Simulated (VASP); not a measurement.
# MnCoGe (P6_3/mmc) in VASP: relaxation of cell and atoms with PBEsol+D3(BJ)

Aim: the relaxation of cell and atoms of MnCoGe with PBEsol+D3(BJ).

Program: VASP 6.6.1. These are calculated values, not measurements. Logs are shortened: lines on timing, memory, paths and dates and some standing lists are left out, and cuts for length are marked.

**1. The cell of the first run**

Symmetry: P6_3/mmc, No. 194, hexagonal system. The conventional cell has a = 4.091 Å, b = 4.091 Å, c = 5.144 Å, α = 90.00°, β = 90.00°, γ = 120.00°. Mn (site symmetry -3m) has 2 Mn at 2.57 Å and 6 Co at 2.69 Å and 6 Ge at 2.69 Å within 3.4 Å. Within 3.1 Å of Co (site symmetry -6m2) lie 5 Ge at 2.36 to 2.57 Å and 6 Mn at 2.69 Å. Ge (site symmetry -6m2) has 5 Co at 2.36 to 2.57 Å and 6 Mn at 2.69 Å within 3.1 Å.

**2. Relaxation of cell and atoms, PBEsol+D3(BJ), collinear spin, ferromagnetic start**

INCAR

```
SYSTEM = MnCoGe
PREC = Accurate
ENCUT = 600
EDIFF = 1E-7
ISMEAR = -1
SIGMA = 0.1
LREAL = .False.
LASPH = .True.
NELM = 200
ALGO = Normal
ISIF = 3
LWAVE = .False.
LCHARG = .False.
ISPIN = 2
MAGMOM = 4 4 2.5 2.5 0 0
LORBIT = 11
LMAXMIX = 4
GGA = PS
IVDW = 12
IBRION = 2
NSW = 80
EDIFFG = -0.01
GGA_COMPAT = .False.
NELMIN = 4
```

KPOINTS

```
Automatic mesh
0
Gamma
  8 8 5
  0 0 0
```

POSCAR

```
MnCoGe
1.0
    4.0911400000      0.0000000000      0.0000000000
   -2.0455700000      3.5430310000      0.0000000000
    0.0000000000      0.0000000000      5.1438820000
Mn Co Ge
2 2 2
Direct
    0.0000000000      0.0000000000      0.0000000000
    0.0000000000      0.0000000000      0.5000000000
    0.3333333333      0.6666666667      0.7500000000
    0.6666666667      0.3333333333      0.2500000000
    0.6666666667      0.3333333333      0.7500000000
    0.3333333333      0.6666666667      0.2500000000
```

Potentials or basis: VASP PAW PBE potentials, release 64 (Mn_pv, Co, Ge_d).

Started as:

```sh
$ cat potpaw_PBE.64/Mn_pv/POTCAR potpaw_PBE.64/Co/POTCAR potpaw_PBE.64/Ge_d/POTCAR > POTCAR
$ mpirun -np 1 vasp_std > vasp.out
```

OUTCAR:

```text
SYSTEM = MnCoGe
   PREC = Accurate
   ENCUT = 600
   EDIFF = 1E-7
   ISMEAR = -1
   LREAL = .False.
   LASPH = .True.
   NELM = 200
   ISIF = 3
   ISPIN = 2
   LORBIT = 11
   GGA = PS
   IVDW = 12
   IBRION = 2
   NSW = 80
   EDIFFG = -0.01
   NELMIN = 4
 IVDW          = 12

 ion  position               nearest neighbor table
   1  0.000  0.000  0.000-   2 2.57   2 2.57   3 2.69   6 2.69   4 2.69   5 2.69   6 2.69   3 2.69
                             4 2.69   5 2.69   4 2.69   5 2.69   3 2.69   6 2.69
   2  0.000  0.000  0.500-   1 2.57   1 2.57   3 2.69   6 2.69   4 2.69   5 2.69   6 2.69   3 2.69
                             4 2.69   5 2.69   4 2.69   5 2.69   3 2.69   6 2.69
   3  0.333  0.667  0.750-   5 2.36   5 2.36   5 2.36   6 2.57   6 2.57   2 2.69   1 2.69   1 2.69
                             2 2.69   2 2.69   1 2.69
   4  0.667  0.333  0.250-   6 2.36   6 2.36   6 2.36   5 2.57   5 2.57   1 2.69   2 2.69   1 2.69
                             2 2.69   1 2.69   2 2.69
   5  0.667  0.333  0.750-   3 2.36   3 2.36   3 2.36   4 2.57   4 2.57   1 2.69   2 2.69   1 2.69
                             2 2.69   1 2.69   2 2.69
   6  0.333  0.667  0.250-   4 2.36   4 2.36   4 2.36   3 2.57   3 2.57   2 2.69   1 2.69   1 2.69
                             2 2.69   2 2.69   1 2.69

  LATTYP: Found a hexagonal cell.
 ALAT       =     4.0911400000
 C/A-ratio  =     1.2573224089

  Lattice vectors:

 A1 = (   4.0911400000,   0.0000000000,   0.0000000000)
 A2 = (  -2.0455700000,   3.5430310000,   0.0000000000)
 A3 = (   0.0000000000,   0.0000000000,   5.1438820000)

Analysis of symmetry for initial positions (statically):
=====================================================================
 Subroutine PRICEL returns:
 Original cell was already a primitive cell.

 Routine SETGRP: Setting up the symmetry group for a
 hexagonal supercell.

 Subroutine GETGRP returns: Found 24 space group operations
 (whereof 12 operations were pure point group operations)
 out of a pool of 24 trial point group operations.

The static configuration has the point symmetry D_3d.
 The point group associated with its full space group is D_6h.

Analysis of symmetry for dynamics (positions and initial velocities):
=====================================================================
 Subroutine PRICEL returns:
 Original cell was already a primitive cell.

 Routine SETGRP: Setting up the symmetry group for a
 hexagonal supercell.

 Subroutine GETGRP returns: Found 24 space group operations
 (whereof 12 operations were pure point group operations)
 out of a pool of 24 trial point group operations.

The dynamic configuration has the point symmetry D_3d.
 The point group associated with its full space group is D_6h.

Analysis of structural, dynamic, and magnetic symmetry:
=====================================================================
 Subroutine PRICEL returns:
 Original cell was already a primitive cell.

 Routine SETGRP: Setting up the symmetry group for a
 hexagonal supercell.

 Subroutine GETGRP returns: Found 24 space group operations
 (whereof 12 operations were pure point group operations)
 out of a pool of 24 trial point group operations.

The overall configuration has the point symmetry D_3d.
 The point group associated with its full space group is D_6h.

 Subroutine INISYM returns: Found 24 space group operations
 (whereof 12 operations are pure point group operations),
 and found     1 'primitive' translations

----------------------------------------------------------------------------------------

                                     Primitive cell

  volume of cell :      74.5608

  direct lattice vectors                    reciprocal lattice vectors
     4.091140000  0.000000000  0.000000000     0.244430648  0.141122107  0.000000000
    -2.045570000  3.543031000  0.000000000     0.000000000  0.282244214  0.000000000
     0.000000000  0.000000000  5.143882000     0.000000000  0.000000000  0.194405704

  length of vectors
     4.091140000  4.091139852  5.143882000     0.282244204  0.282244214  0.194405704

  position of ions in fractional coordinates (direct lattice)
     0.000000000  0.000000000  0.000000000
     0.000000000  0.000000000  0.500000000
     0.333333333  0.666666667  0.750000000
     0.666666667  0.333333333  0.250000000
     0.666666667  0.333333333  0.750000000
     0.333333333  0.666666667  0.250000000

  ion indices of the primitive-cell ions
   primitive index   ion index
                 1           1
                 2           2
                 3           3
                 4           4
                 5           5
                 6           6

----------------------------------------------------------------------------------------

 KPOINTS: Automatic mesh

Automatic generation of k-mesh.
 Grid dimensions read from file:
 generate k-points for:    8    8    5

 Generating k-lattice:

  Cartesian coordinates                     Fractional coordinates (reciprocal lattice)
     0.030553831  0.017640263  0.000000000     0.125000000  0.000000000  0.000000000
     0.000000000  0.035280527  0.000000000     0.000000000  0.125000000  0.000000000
     0.000000000  0.000000000  0.038881141     0.000000000  0.000000000  0.200000000

  Length of vectors
     0.035280525  0.035280527  0.038881141

  Shift w.r.t. Gamma in fractional coordinates (k-lattice)
     0.000000000  0.000000000  0.000000000

 Subroutine IBZKPT returns following result:
 ===========================================

 Found     30 irreducible k-points:

 Following reciprocal coordinates:
            Coordinates               Weight
  0.000000  0.000000  0.000000      1.000000
  0.125000  0.000000  0.000000      6.000000
  0.250000  0.000000  0.000000      6.000000
  0.375000  0.000000  0.000000      6.000000
  0.500000  0.000000  0.000000      3.000000
  0.125000  0.125000  0.000000      6.000000
[... 16 lines left out ...]
  0.250000  0.000000  0.400000     12.000000
  0.375000  0.000000  0.400000     12.000000
 [... further k-points ...]
   k-points           NKPTS =     30   k-points in BZ     NKDIM =     30   number of bands    NBANDS=     50
   number of dos      NEDOS =    301   number of ions     NIONS =      6
   total plane-waves  NPLWV =  54432
   dimension x,y,z NGX =    36 NGY =   36 NGZ =   42
   dimension x,y,z NGXF=    72 NGYF=   72 NGZF=   84
   ions per type =               2   2   2
   NGX,Y,Z   is equivalent  to a cutoff of  14.63, 14.63, 13.57 a.u.
   NGXF,Y,Z  is equivalent  to a cutoff of  29.26, 29.26, 27.15 a.u.
 SYSTEM =  MnCoGe
   PREC   = accura    normal or accurate (medium, high low for compatibility)
   ISTART =      0    job   : 0-new  1-cont  2-samecut
   ICHARG =      2    charge: 1-file 2-atom 10-const
   ISPIN  =      2    spin polarized calculation?
   LNONCOLLINEAR =      F non collinear calculations
   LSORBIT =      F    spin-orbit coupling
   LASPH  =      T    aspherical Exc in radial PAW
   ENCUT  =  600.0 eV  44.10 Ry    6.64 a.u.   8.17  8.17 10.27*2*pi/ulx,y,z
   NELM   =    200;   NELMIN=  4; NELMDL= -5     # of ELM steps
   EDIFF  = 0.1E-06   stopping-criterion for ELM
   LREAL  =      F    real-space projection
   EDIFFG = -.1E-01   stopping-criterion for IOM
   NSW    =     80    number of steps for IOM
   IBRION =      2    ionic relax: 0-MD 1-quasi-New 2-CG
   NFREE  =      1    steps in history (QN), initial steepest desc. (CG)
   ISIF   =      3    stress and relaxation
   ISYM   =      2    0-nonsym 1-usesym 2-fastsym
   POTIM  = 0.5000    time-step for ionic-motion
   TEBEG  =    0.0;   TEEND  =   0.0 temperature during run
   PSTRESS=    0.0 pullay stress
   NELECT =      72.0000    total number of electrons
   NUPDOWN=      -1.0000    fix difference up-down
   EMIN   =  10.00;   EMAX   =-10.00  energy-range for DOS
   EFERMI =   0.00;   METHOD = LEGACY
   ISMEAR =    -1;   SIGMA  =   0.10  broadening in eV -4-tet -1-fermi 0-gaus
   EFERMI_NEDOS =   21; number of points for ismear=-14 and -15
   IALGO  =     38    algorithm
   IMIX   =      4    mixing-type and parameters
     AMIX     =   0.40;   BMIX     =  1.00
     AMIX_MAG =   1.60;   BMIX_MAG =  1.00
  volume/ion in A,a.u.               =      12.43        83.86
  Fermi-wavevector in a.u.,A,eV,Ry     =   1.618138  3.057837 35.625096  2.618371
  Thomas-Fermi vector in A             =   2.712450
   LORBIT       =     11    0 simple, 1 ext, 2 COOP (PROOUT), +10 PAW based schemes
   GGA     = PS    functional components
   LHFCALC =     F    Hartree Fock is set to
   AEXX    =    0.0000 exact exchange contribution
   IVDW    =    12    specifies the selected vdW correction
   LEPSILON=     F    determine dielectric tensor
   LRPA    =     F    only Hartree local field effects (RPA)
 conjugate gradient relaxation of ions
 spin polarized calculation
  energy-cutoff  :      600.00
  volume of cell :       74.56
 maximum number of plane-waves:      2523
 NGX is ok and might be reduce to    36
   NGX = 17   NGY = 17   NGZ = 21

--------------------------------------- Ionic step        1  -------------------------------------------

 number of electron      72.0000000 magnetization      13.0000000

 number of electron      72.0000019 magnetization       6.1200523

 Free energy of the ion-electron system (eV)
  ---------------------------------------------------
  ext. energy  EPLUGINS =         0.00000000
  ---------------------------------------------------
  free energy    TOTEN  =       -46.05790433 eV

  energy without entropy =      -45.89969164  energy(sigma->0) =      -45.97879798

 E-fermi :   9.6677     XC(G=0): -13.2384

 val. band max:        9.6567499630   @ k =   0.2500   0.2500   0.4000
 cond. band min:       9.6800667627   @ k =   0.3750   0.2500   0.2000
 fundamental gap:      0.0233167997
 Fermi energy:         9.6677324697

 spin component 1

 k-point     1 :       0.0000    0.0000    0.0000
  band No.  band energies     occupation
      1     -39.5270      1.00000
      2     -39.5270      1.00000
      3     -39.4980      1.00000
      4     -39.4980      1.00000
      5     -39.3922      1.00000
      6     -39.1176      1.00000
[... 1213 lines left out ...]
     47      16.6312      0.00000
     48      17.9798      0.00000

 [... further k-points ...]

 spin component 2

 k-point     1 :       0.0000    0.0000    0.0000
  band No.  band energies     occupation
      1     -36.7779      1.00000
      2     -36.5890      1.00000
      3     -36.5890      1.00000
      4     -36.5557      1.00000
      5     -36.5557      1.00000
      6     -36.4741      1.00000
[... 1213 lines left out ...]
     47      17.0921      0.00000
     48      18.2387      0.00000

 [... further k-points ...]

 [bands above 48 left out]

------------------------ aborting loop because EDIFF is reached ----------------------------------------

 Edisp (eV)   -2.25263

 E8    (eV) :    -1.5091
[... 299 lines left out ...]
--------------------------------------- Ionic step        8  -------------------------------------------

 number of electron      71.9999974 magnetization       5.4336517

 Free energy of the ion-electron system (eV)
  ---------------------------------------------------
  ext. energy  EPLUGINS =         0.00000000
  ---------------------------------------------------
  free energy    TOTEN  =       -46.15386057 eV

  energy without entropy =      -46.00714167  energy(sigma->0) =      -46.08050112

 E-fermi :  10.8582     XC(G=0): -13.7557

 val. band max:       10.8484948494   @ k =   0.3750   0.1250   0.2000
 cond. band min:      10.8631030742   @ k =   0.1250   0.1250   0.0000
 fundamental gap:      0.0146082247
 Fermi energy:        10.8582019312

 spin component 1

 k-point     1 :       0.0000    0.0000    0.0000
  band No.  band energies     occupation
      1     -38.2247      1.00000
      2     -38.2247      1.00000
      3     -38.1812      1.00000
      4     -38.1812      1.00000
      5     -38.1337      1.00000
      6     -37.7391      1.00000
[... 1213 lines left out ...]
     47      18.5036      0.00000
     48      19.8767      0.00000

 [... further k-points ...]

 spin component 2

 k-point     1 :       0.0000    0.0000    0.0000
  band No.  band energies     occupation
      1     -35.9171      1.00000
      2     -35.6262      1.00000
      3     -35.6262      1.00000
      4     -35.5773      1.00000
      5     -35.5773      1.00000
      6     -35.4886      1.00000
[... 1202 lines left out ...]
     36      11.5826      0.00071
     37      11.5947      0.00063
     38      1
```

It took 17 min on 1 thread of Intel Xeon 6975P-C (Granite Rapids), shared host; peak memory 0.43 GiB.

Results:

- Free energy: -48.6128 eV
- Relaxed volume: 11.39 Å³/atom
- Relaxed cell: a = 3.989 Å, b = 3.989 Å, c = 4.960 Å, α = 90.00°, β = 90.00°, γ = 120.00°
- Space group after relaxing (to 0.1 Å): P6_3/mmc (No. 194)
- Energy gained by relaxing: 50.4 meV/atom
- Ionic steps: 8
- Pressure after relaxing: -0.1 GPa
- Net moment: 5.43 μB per cell
- Site moments: Mn +2.35; Co +0.38; Ge -0.07 μB
- Valence electrons inside the program's atomic spheres: Mn 11.82; Co 8.58; Ge 12.62
- Dispersion energy per atom: -0.410 eV

The path:
| step | energy change (eV) | largest force (eV/Å) | pressure (GPa) | volume (Å³) |
| --- | --- | --- | --- | --- |
| 1 | 0.0000 | 0.0000 | -14.12 | 74.56 |
| 2 | -0.0050 | 0.0000 | 19.73 | 63.36 |
| 3 | -0.2962 | 0.0000 | -0.24 | 68.53 |
| 4 | -0.2962 | 0.0000 | 0.00 | 68.41 |
| 5 | -0.3022 | 0.0000 | 0.25 | 68.28 |
| 6 | -0.3022 | 0.0000 | 0.27 | 68.27 |
| 7 | -0.3022 | 0.0000 | -0.22 | 68.44 |
| 8 | -0.3023 | 0.0000 | -0.07 | 68.35 |

Final structure:
```
Mn Co Ge
1.0
     3.98881    0.00000    0.00000
    -1.99441    3.45441    0.00000
     0.00000    0.00000    4.96013
Mn Co Ge
2 2 2
Direct
  0.00000 0.00000 0.00000
  0.00000 0.00000 0.50000
  0.33333 0.66667 0.75000
  0.66667 0.33333 0.25000
  0.66667 0.33333 0.75000
  0.33333 0.66667 0.25000
```

Caveat: the PAW data sets were made with another functional, which shifts forces and pressure a little.
